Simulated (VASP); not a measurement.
# Nb3In (Pm-3n) in VASP: a series of runs

Nb3In is run at these levels: PBEsol; tasks: single point.

Everything below comes from runs of VASP 6.6.1. Logs are shortened: lines on timing, memory, paths and dates and some standing lists are left out, and cuts for length are marked.

### Step 1. The cell of the first run

The structure is cubic, space group Pm-3n (No. 223). Conventional cell: a = 5.303 Å, b = 5.303 Å, c = 5.303 Å, α = 90.00°, β = 90.00°, γ = 90.00°. Nb (site symmetry -4m2) has 10 Nb at 2.65 to 3.25 Å and 4 In at 2.96 Å within 3.5 Å. Within 3.9 Å of In (site symmetry m-3) lie 12 Nb at 2.96 Å.

### Step 2. Single point, PBEsol

INCAR reads:

```
SYSTEM = Nb3In
PREC     = Accurate       ! precision mode
ENCUT    = 500            ! plane-wave cutoff, eV
EDIFF    = 1E-6           ! SCF threshold, eV
ISMEAR   = -1             ! smearing method
SIGMA    = 0.05           ! smearing width, eV
LREAL    = .False.        ! projectors in reciprocal space
LASPH    = .True.         ! aspherical terms in the spheres
NELM     = 120            ! most SCF steps
ALGO     = Normal         ! electronic algorithm
ISIF     = 2              ! what is computed and relaxed
LWAVE    = .False.        ! write WAVECAR
LCHARG   = .False.        ! write CHGCAR
GGA      = PS             ! functional
NBANDS   = 62             ! bands
GGA_COMPAT= .False.
```

KPOINTS reads:

```
regular mesh
0
Gamma
  5 5 5
  0 0 0
```

POSCAR reads:

```
Nb3In
1.0
    5.3030000000      0.0000000000      0.0000000000
    0.0000000000      5.3030000000      0.0000000000
    0.0000000000      0.0000000000      5.3030000000
Nb In
6 2
Direct
    0.2500000000      0.0000000000      0.5000000000
    0.5000000000      0.7500000000      0.0000000000
    0.7500000000      0.0000000000      0.5000000000
    0.5000000000      0.2500000000      0.0000000000
    0.0000000000      0.5000000000      0.7500000000
    0.0000000000      0.5000000000      0.2500000000
    0.0000000000      0.0000000000      0.0000000000
    0.5000000000      0.5000000000      0.5000000000
```

Potentials or basis: VASP PAW PBE potentials, release 64 (Nb_sv, In_d).

On the command line:

```
cat potpaw_PBE.64/Nb_sv/POTCAR potpaw_PBE.64/In_d/POTCAR > POTCAR
mpirun -np 1 vasp_std > vasp.out
```

OUTCAR:

```text
SYSTEM = Nb3In
   PREC = Accurate
   ENCUT = 500
   EDIFF = 1E-6
   ISMEAR = -1
   LREAL = .False.
   LASPH = .True.
   NELM = 120
   ISIF = 2
   GGA = PS

 ion  position               nearest neighbor table
   1  0.250  0.000  0.500-   3 2.65   3 2.65   8 2.96   7 2.96   8 2.96   7 2.96
   2  0.500  0.750  0.000-   4 2.65   4 2.65   8 2.96   8 2.96   7 2.96   7 2.96
   3  0.750  0.000  0.500-   1 2.65   1 2.65   8 2.96   7 2.96   8 2.96   7 2.96
   4  0.500  0.250  0.000-   2 2.65   2 2.65   8 2.96   8 2.96   7 2.96   7 2.96
   5  0.000  0.500  0.750-   6 2.65   6 2.65   8 2.96   7 2.96   7 2.96   8 2.96
   6  0.000  0.500  0.250-   5 2.65   5 2.65   8 2.96   7 2.96   7 2.96   8 2.96
   7  0.000  0.000  0.000-   1 2.96   2 2.96   3 2.96   4 2.96   5 2.96   6 2.96   1 2.96   3 2.96
                             5 2.96   6 2.96   2 2.96   4 2.96
   8  0.500  0.500  0.500-   1 2.96   2 2.96   3 2.96   4 2.96   5 2.96   6 2.96   2 2.96   4 2.96
                             1 2.96   3 2.96   5 2.96   6 2.96

  LATTYP: Found a simple cubic cell.
 ALAT       =     5.3030000000

  Lattice vectors:

 A1 = (   5.3030000000,   0.0000000000,   0.0000000000)
 A2 = (   0.0000000000,   5.3030000000,   0.0000000000)
 A3 = (   0.0000000000,   0.0000000000,   5.3030000000)

Analysis of symmetry for initial positions (statically):
=====================================================================
 Subroutine PRICEL returns:
 Original cell was already a primitive cell.

 Routine SETGRP: Setting up the symmetry group for a
 simple cubic supercell.

 Subroutine GETGRP returns: Found 48 space group operations
 (whereof 24 operations were pure point group operations)
 out of a pool of 48 trial point group operations.

The static configuration has the point symmetry T_h .
 The point group associated with its full space group is O_h .

Analysis of symmetry for dynamics (positions and initial velocities):
=====================================================================
 Subroutine PRICEL returns:
 Original cell was already a primitive cell.

 Routine SETGRP: Setting up the symmetry group for a
 simple cubic supercell.

 Subroutine GETGRP returns: Found 48 space group operations
 (whereof 24 operations were pure point group operations)
 out of a pool of 48 trial point group operations.

The dynamic configuration has the point symmetry T_h .
 The point group associated with its full space group is O_h .

 Subroutine INISYM returns: Found 48 space group operations
[... 99 lines left out ...]
   NFREE  =      0    steps in history (QN), initial steepest desc. (CG)
   ISIF   =      2    stress and relaxation
   ISYM   =      2    0-nonsym 1-usesym 2-fastsym
   POTIM  = 0.5000    time-step for ionic-motion
   TEBEG  =    0.0;   TEEND  =   0.0 temperature during run
   PSTRESS=    0.0 pullay stress
   NELECT =     104.0000    total number of electrons
   NUPDOWN=      -1.0000    fix difference up-down
   EMIN   =  10.00;   EMAX   =-10.00  energy-range for DOS
   EFERMI =   0.00;   METHOD = LEGACY
   ISMEAR =    -1;   SIGMA  =   0.05  broadening in eV -4-tet -1-fermi 0-gaus
   EFERMI_NEDOS =   21; number of points for ismear=-14 and -15
   IALGO  =     38    algorithm
   IMIX   =      4    mixing-type and parameters
     AMIX     =   0.40;   BMIX     =  1.00
     AMIX_MAG =   1.60;   BMIX_MAG =  1.00
  volume/ion in A,a.u.               =      18.64       125.80
  Fermi-wavevector in a.u.,A,eV,Ry     =   1.451769  2.743446 28.676108  2.107635
  Thomas-Fermi vector in A             =   2.569228
   LORBIT       =      0    0 simple, 1 ext, 2 COOP (PROOUT), +10 PAW based schemes
   GGA     = PS    functional components
   LHFCALC =     F    Hartree Fock is set to
   AEXX    =    0.0000 exact exchange contribution
   IVDW    =     0    specifies the selected vdW correction
   LEPSILON=     F    determine dielectric tensor
   LRPA    =     F    only Hartree local field effects (RPA)
 non-spin polarized calculation
  energy-cutoff  :      500.00
  volume of cell :      149.13
 maximum number of plane-waves:      3811
 NGX is ok and might be reduce to    40
   NGX = 19   NGY = 19   NGZ = 19

 number of electron     104.0000040 magnetization

 Free energy of the ion-electron system (eV)
  ---------------------------------------------------
  ext. energy  EPLUGINS =         0.00000000
  ---------------------------------------------------
  free energy    TOTEN  =       -71.74118905 eV

  energy without entropy =      -71.63764700  energy(sigma->0) =      -71.68941803

 E-fermi :  10.8156     XC(G=0): -12.3688

 val. band max:       10.7905689362   @ k =   0.4000   0.0000   0.0000
 cond. band min:      10.8358832505   @ k =   0.2000   0.2000   0.0000
 fundamental gap:      0.0453143144
 Fermi energy:        10.8156117045

 k-point     1 :       0.0000    0.0000    0.0000
  band No.  band energies     occupation
      1     -43.7410      2.00000
      2     -43.6715      2.00000
      3     -43.6715      2.00000
      4     -43.4571      2.00000
      5     -43.4571      2.00000
      6     -43.4571      2.00000
[... 639 lines left out ...]
     61      13.3651      0.00000
     62      13.4045      0.00000

------------------------ aborting loop because EDIFF is reached ----------------------------------------

  FORCE on cell =-STRESS in cart. coord.  units (eV):
  Direction    XX          YY          ZZ          XY          YZ          ZX
  --------------------------------------------------------------------------------------
  -------------------------------------------------------------------------------------
  Total       -3.5993472     -3.5993472     -3.5993472      0.0000000     -0.0000000      0.0000000
  in kB      -38.6695785    -38.6695785    -38.6695785      0.0000000     -0.0000000      0.0000000
  external PRESSURE =     -38.6695785 kB  Pullay stress =       0.0000000 kB

 VOLUME and BASIS-vectors are now :
 -----------------------------------------------------------------------------
  energy-cutoff  :      500.00
  volume of cell :      149.13
      direct lattice vectors                 reciprocal lattice vectors
     5.303000000  0.000000000  0.000000000     0.188572506  0.000000000  0.000000000
     0.000000000  5.303000000  0.000000000     0.000000000  0.188572506  0.000000000
     0.000000000  0.000000000  5.303000000     0.000000000  0.000000000  0.188572506

 POSITION                                       TOTAL-FORCE (eV/Angst)
 -----------------------------------------------------------------------------------
      1.32575      0.00000      2.65150        -0.000000     -0.000000     -0.000000
      2.65150      3.97725      0.00000         0.000000     -0.000000     -0.000000
      3.97725      0.00000      2.65150         0.000000      0.000000      0.000000
      2.65150      1.32575      0.00000         0.000000      0.000000      0.000000
      0.00000      2.65150      3.97725        -0.000000      0.000000      0.000000
      0.00000      2.65150      1.32575        -0.000000     -0.000000      0.000000
      0.00000      0.00000      0.00000        -0.000000      0.000000      0.000000
      2.65150      2.65150      2.65150        -0.000000      0.000000      0.000000
 -----------------------------------------------------------------------------------
    total drift:                                0.000000     -0.000000      0.000000

  FREE ENERGIE OF THE ION-ELECTRON SYSTEM (eV)
  ---------------------------------------------------
  free  energy   TOTEN  =       -71.7411890477 eV

  energy  without entropy=      -71.6376470037  energy(sigma->0) =      -71.68941803
```

OSZICAR:

```text
N       E                     dE             d eps       ncg     rms          rms(c)
DAV:   1     0.169627717970E+04    0.16963E+04   -0.50194E+04  1248   0.201E+03
DAV:   2     0.180201617075E+03   -0.15161E+04   -0.14888E+04  1248   0.745E+02
DAV:   3    -0.448424213839E+02   -0.22504E+03   -0.21775E+03  1630   0.262E+02
DAV:   4    -0.732097327045E+02   -0.28367E+02   -0.27486E+02  1928   0.847E+01
DAV:   5    -0.752618133272E+02   -0.20521E+01   -0.20260E+01  2392   0.190E+01    0.188E+01
DAV:   6    -0.720587226097E+02    0.32031E+01   -0.92241E+00  1648   0.164E+01    0.592E+00
DAV:   7    -0.717401854421E+02    0.31854E+00   -0.21821E+00  2000   0.770E+00    0.278E+00
DAV:   8    -0.717392832306E+02    0.90221E-03   -0.17886E-01  2040   0.212E+00    0.130E+00
DAV:   9    -0.717408519464E+02   -0.15687E-02   -0.30195E-02  1816   0.111E+00    0.362E-01
DAV:  10    -0.717411384418E+02   -0.28650E-03   -0.51377E-03  1928   0.362E-01    0.119E-01
DAV:  11    -0.717412031063E+02   -0.64664E-04   -0.63247E-04  1984   0.190E-01    0.383E-02
DAV:  12    -0.717411875809E+02    0.15525E-04   -0.56218E-05  2088   0.420E-02    0.896E-03
DAV:  13    -0.717411898778E+02   -0.22969E-05   -0.41087E-06  1272   0.120E-02    0.265E-03
DAV:  14    -0.717411890477E+02    0.83007E-06   -0.84650E-07  1008   0.734E-03
   1 F= -.71741189E+02 E0= -.71689418E+02  d E =-.103542E+00
```

stdout:

```text
POSCAR found type information on POSCAR NbIn
 POSCAR found :  2 types and       8 ions
 scaLAPACK will be used
 -----------------------------------------------------------------------------
|                                                                             |
|                                                                             |
|     You enforced a specific xc type in the INCAR file but a different       |
|     I HOPE YOU KNOW WHAT YOU ARE DOING!                                     |
|                                                                             |
 -----------------------------------------------------------------------------

 LDA part: xc-table for (Slater+PW92), standard interpolation
 POSCAR, INCAR and KPOINTS ok, starting setup
 FFT: planning ... GRIDC
 FFT: planning ... GRID_SOFT
 FFT: planning ... GRID
 WAVECAR not read
 entering main loop
```

Run time: 2.6 min. Hardware: 1 thread of Intel Xeon 8481C, shared host; peak memory 0.26 GiB.

Results:

| Property | Result |
| --- | --- |
| Free energy | -71.7412 eV |
| Pressure | -3.9 GPa |
| Band gap on the k mesh | zero (bands 52 and 53 overlap by 0.34 eV) |

Caveat: the cell stands under tension; the PAW data sets were made with another functional, which shifts forces and pressure a little; spin-orbit coupling is left out, which moves the levels of the heavy elements.

### Step 3. Single point, PBEsol

INCAR reads:

```
PREC = Accurate ; ENCUT = 500
EDIFF = 1E-6 ; ISMEAR = -1
SIGMA = 0.05 ; LREAL = F
LASPH = T ; NELM = 120
ALGO = Normal ; ISIF = 2
LWAVE = F ; LCHARG = F
GGA = PS ; NBANDS = 62
GGA_COMPAT = F
```

KPOINTS reads:

```
regular mesh
0
Gamma
  5 5 5
```

POSCAR is that of step 2.

Potentials or basis: VASP PAW PBE potentials, release 64 (Nb_sv, In_d).

On the command line:

```
cat potpaw_PBE.64/Nb_sv/POTCAR potpaw_PBE.64/In_d/POTCAR > POTCAR
mpirun -np 1 vasp_std > vasp.out
```

Wall time 2.2 min (1 thread of Intel Xeon 8481C, shared host); peak memory 0.26 GiB.

The run converged. Its results:

```
Free energy            : -71.7412 eV
Pressure               : -3.9 GPa
Band gap on the k mesh : zero (bands 52 and 53 overlap by 0.34 eV)
```

Levels at points of the mesh, in eV from the Fermi level:
| k point | band 48 | band 49 | band 50 | band 51 | band 52 | band 53 | band 54 | band 55 | band 56 | band 57 |
| --- | --- | --- | --- | --- | --- | --- | --- | --- | --- | --- |
| (0.00, 0.00, 0.00) | -1.55 | -1.34 | -0.39 | -0.39 | -0.39 | -0.05 | -0.05 | 2.36 | 2.36 | 2.36 |

Caveat: the cell stands under tension; the PAW data sets were made with another functional, which shifts forces and pressure a little; spin-orbit coupling is left out, which moves the levels of the heavy elements.

The gap in the log of VASP goes by the Fermi energy; the results here count the filled bands.